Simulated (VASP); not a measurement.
# How PAW data sets and SCF solver change a VASP run on MgO (Periclase), part 3 of 3

Aim: find what the PAW data sets and SCF solver change for MgO (Periclase), and what they cost. The atoms are off their equilibrium sites, so that forces can be compared too. The series runs use PBEsol. The atoms of the start are displaced at random from the sites of a Fm-3m cell.

VASP 6.6.1, plane waves and PAW; the level of theory is named at each step.

So far. Step 14 (SCF solver: ALGO = Damped): Against the first of the series the energy stays within 0.01 meV an atom; the pressure moves by -0.02 GPa, after 22 cycles in 15 s. Step 15 (SCF solver: AMIX = 0.1, BMIX = 0.01): Against the first of the series the energy stays within 0.01 meV an atom; the pressure moves by -0.03 GPa, after 14 cycles in 11 s.

The database entry behind the starting cell differs from later determinations by our own check (about 0.1 % long), so it need not match the best structure at ambient conditions.

## Step 16: SCF solver: AMIX = 0.8

Level of this step: PBEsol; plane waves and PAW (Mg, O) (VASP).

INCAR reads:

```
SYSTEM = MgO
PREC = Accurate
ENCUT = 520
EDIFF = 1E-06
NELM = 100
ISMEAR = -1
SIGMA = 0.05
LREAL = .FALSE.
ALGO = Normal
GGA = PS
NBANDS = 10
LORBIT = 11
LWAVE = .FALSE.
LCHARG = .FALSE.
KPAR = 2
ISIF = 2
AMIX = 0.8
```

POSCAR reads:

```
MgO
1.0
    0.0000000000      2.1085000000      2.1085000000
    2.1085000000      0.0000000000      2.1085000000
    2.1085000000      2.1085000000      0.0000000000
Mg O
1 1
Direct
   -0.0237230000      0.0067780000     -0.0077010000
    0.5106450000      0.4956740000      0.4969120000
```

KPOINTS reads:

```
Automatic mesh
0
Gamma
9 9 9
0 0 0
```

Potentials, in the order of the species: Mg and O (PBE family, release 64).

The run is started by

```bash
> mpirun -np 2 vasp_std
```

Output:

```text
[... set-up lines as in an earlier step ...]
 entering main loop
       N       E                     dE             d eps       ncg     rms          rms(c)
[... 5 cycles as in an earlier step ...]
DAV:   6    -0.138870306089E+02   -0.54870E-04   -0.31377E+01  7418   0.324E+01    0.855E+00
DAV:   7    -0.124798394643E+02    0.14072E+01   -0.83724E+00  7438   0.172E+01    0.744E-01
DAV:   8    -0.124882154819E+02   -0.83760E-02   -0.12523E-01  7540   0.343E+00    0.365E-01
DAV:   9    -0.124872572572E+02    0.95822E-03   -0.21493E-03  7932   0.426E-01    0.118E-01
DAV:  10    -0.124871634472E+02    0.93810E-04   -0.27380E-04  7998   0.145E-01    0.221E-02
DAV:  11    -0.124871596975E+02    0.37497E-05   -0.57667E-06  8046   0.219E-02    0.492E-03
DAV:  12    -0.124871592770E+02    0.42057E-06   -0.18074E-07  4144   0.395E-03
   1 F= -.12487159E+02 E0= -.12487159E+02  d E =-.481530E-10
```

Elapsed: 9.6 s, on 2 MPI ranks of Intel Xeon 6975P-C (Granite Rapids), shared host; peak memory 0.38 GiB; 18 s of CPU time.

Parts of OUTCAR (step 16):

```text
  Total       -0.1131449      0.1607099     -0.0216003      0.0076013     -0.0277840      0.0043682
  in kB       -9.6692905     13.7341688     -1.8459525      0.6496005     -2.3744014      0.3733065
  external PRESSURE =       0.7396419 kB  Pullay stress =       0.0000000 kB

 POSITION                                       TOTAL-FORCE (eV/Angst)
 -----------------------------------------------------------------------------------
      2.10655      4.15074      2.07277        -0.070301      0.454851      0.258410
      2.09287      2.12443      2.12182         0.070301     -0.454851     -0.258410
 -----------------------------------------------------------------------------------
    total drift:                                0.000059     -0.000007     -0.000015

  FREE ENERGIE OF THE ION-ELECTRON SYSTEM (eV)
  ---------------------------------------------------
  free  energy   TOTEN  =       -12.4871592770 eV

  energy  without entropy=      -12.4871592769  energy(sigma->0) =      -12.48715928

[... 2 parts as in an earlier step ...]

[... 1 further part left out ...]
[key lines of the parts left out:]
E-fermi :   4.0259
```

Against the first of the series the energy stays within 0.01 meV an atom; the pressure moves by -0.07 GPa, after 12 cycles in 9.6 s.

## Step 17: SCF solver: IMIX = 1, AMIX = 0.2

Changes to INCAR since step 16:

```diff
@@ -16,2 +16,3 @@
 ISIF = 2
-AMIX = 0.8
+IMIX = 1
+AMIX = 0.2
```

POSCAR is that of step 16.

KPOINTS is that of step 16.

The run is started by

```bash
> mpirun -np 2 vasp_std
```

Output:

```text
[... set-up lines as in an earlier step ...]
 entering main loop
       N       E                     dE             d eps       ncg     rms          rms(c)
[... 5 cycles as in an earlier step ...]
DAV:   6    -0.128562394084E+02    0.10307E+01   -0.19705E+00  7542   0.831E+00    0.336E+00
DAV:   7    -0.125990865682E+02    0.25715E+00   -0.49868E-01  7948   0.422E+00    0.203E+00
DAV:   8    -0.125299148684E+02    0.69172E-01   -0.10894E-01  7822   0.188E+00    0.153E+00
DAV:   9    -0.125074961937E+02    0.22419E-01   -0.26636E-02  7804   0.923E-01    0.126E+00
[...]
DAV:  25    -0.124871609840E+02    0.23173E-05   -0.16046E-06  7456   0.146E-02    0.416E-02
DAV:  26    -0.124871597947E+02    0.11893E-05   -0.10602E-06  6238   0.119E-02    0.336E-02
DAV:  27    -0.124871592277E+02    0.56702E-06   -0.70918E-07  3900   0.981E-03
   1 F= -.12487159E+02 E0= -.12487159E+02  d E =-.472098E-10
```

It took 20 s on 2 MPI ranks; peak memory 0.38 GiB; 38 s of CPU time.

OUTCAR, selected parts (step 17):

```text
  Total       -0.1163284      0.1573179     -0.0248554      0.0075766     -0.0276883      0.0043540
  in kB       -9.9413518     13.4442943     -2.1241278      0.6474893     -2.3662286      0.3720883
  external PRESSURE =       0.4596049 kB  Pullay stress =       0.0000000 kB

 POSITION                                       TOTAL-FORCE (eV/Angst)
 -----------------------------------------------------------------------------------
      2.10655      4.15074      2.07277        -0.070259      0.454586      0.258254
      2.09287      2.12443      2.12182         0.070259     -0.454586     -0.258254
 -----------------------------------------------------------------------------------
    total drift:                                0.000070     -0.000070     -0.000055

  FREE ENERGIE OF THE ION-ELECTRON SYSTEM (eV)
  ---------------------------------------------------
  free  energy   TOTEN  =       -12.4871592277 eV

  energy  without entropy=      -12.4871592276  energy(sigma->0) =      -12.48715923

[... 2 parts as in an earlier step ...]

[... 1 further part left out ...]
[key lines of the parts left out:]
E-fermi :   4.0234
```

Against the first of the series the energy stays within 0.01 meV an atom; the pressure moves by -0.10 GPa, after 27 cycles in 20 s.

## Step 18: The SCF solver series as a table

This step: convergence of PBEsol results with the solver; plane waves and PAW (VASP 6.6.1).

No new run; the numbers come from the runs before.

Differences are taken from the run with ALGO = Normal. Results of the series, by row:

```tsv
setting	status	energy less the reference (meV/atom)	pressure (GPa)	largest force difference (meV/Å)	gap (eV)	SCF cycles	wall time (s)
ALGO = Normal	converged	0	0.1418	0	4.596	11	9.2
ALGO = Fast	converged	7.50e-5	0.06643	0.152	4.595	14	11.8
ALGO = VeryFast	converged	7.00e-5	0.06666	0.147	4.595	20	16
ALGO = All	converged	9.50e-5	0.07566	0.12	4.596	13	10.4
ALGO = Damped	converged	1.40e-4	0.1176	0.054	4.595	22	14.6
AMIX = 0.1, BMIX = 0.01	converged	6.00e-5	0.1072	0.379	4.596	14	11.2
AMIX = 0.8	converged	6.50e-5	0.07396	0.133	4.596	12	9.6
IMIX = 1, AMIX = 0.2	converged	9.00e-5	0.04596	0.132	4.595	27	19.8
```

## Step 19: Summary of results

```
spread of the pressure over the PAW data sets : 0.712 GPa
fewest SCF cycles                             : ALGO = Normal (11)
most SCF cycles among converged runs          : IMIX = 1, AMIX = 0.2 (27)
spread of the pressure over the SCF solver    : 0.0958 GPa
spread of the energy over the SCF solver      : 1.4e-4 meV/atom
```

The choice of data set moves the pressure between -0.02 GPa (soft 64: Mg O_s) and 0.70 GPa (materialsproject 64: Mg_pv O); the cutoffs differ too (1000, 400, 520, 530, 560 and 650 eV). The gap moves by up to 0.02 eV. All SCF solvers that converged agree within 0.05 meV an atom. No setting beats the 9.2 s of ALGO = Normal by a fifth or more; the slowest converged run is IMIX = 1, AMIX = 0.2, at 20 s. On a shared host such times are rough. Yet the pressure of IMIX = 1, AMIX = 0.2 is -0.10 GPa off: EDIFF tests the energy, which is second order in the error of the density, while the stress is first order. Data sets differ in their zero of energy, so energies are not compared.

[Lines on the potential files, build, host, timing and source positions are cut from VASP's logs without a mark.]

[Logs are printed without paths, hosts, clocks, repeated set-up lines and the standing remarks that a program may print on its own settings, such as how far it seeks lower states.]

[Hosts, paths, dates, database ids (printed as entryN), source tags and the programs' standing remarks are cut or masked in the printed files.]

[A measured line is paired with the nearest computed mode of its activity, which favours agreement.]

[In band tables of VASP the shares of atoms and orbitals are scaled to a sum of 1 inside the atoms' spheres.]
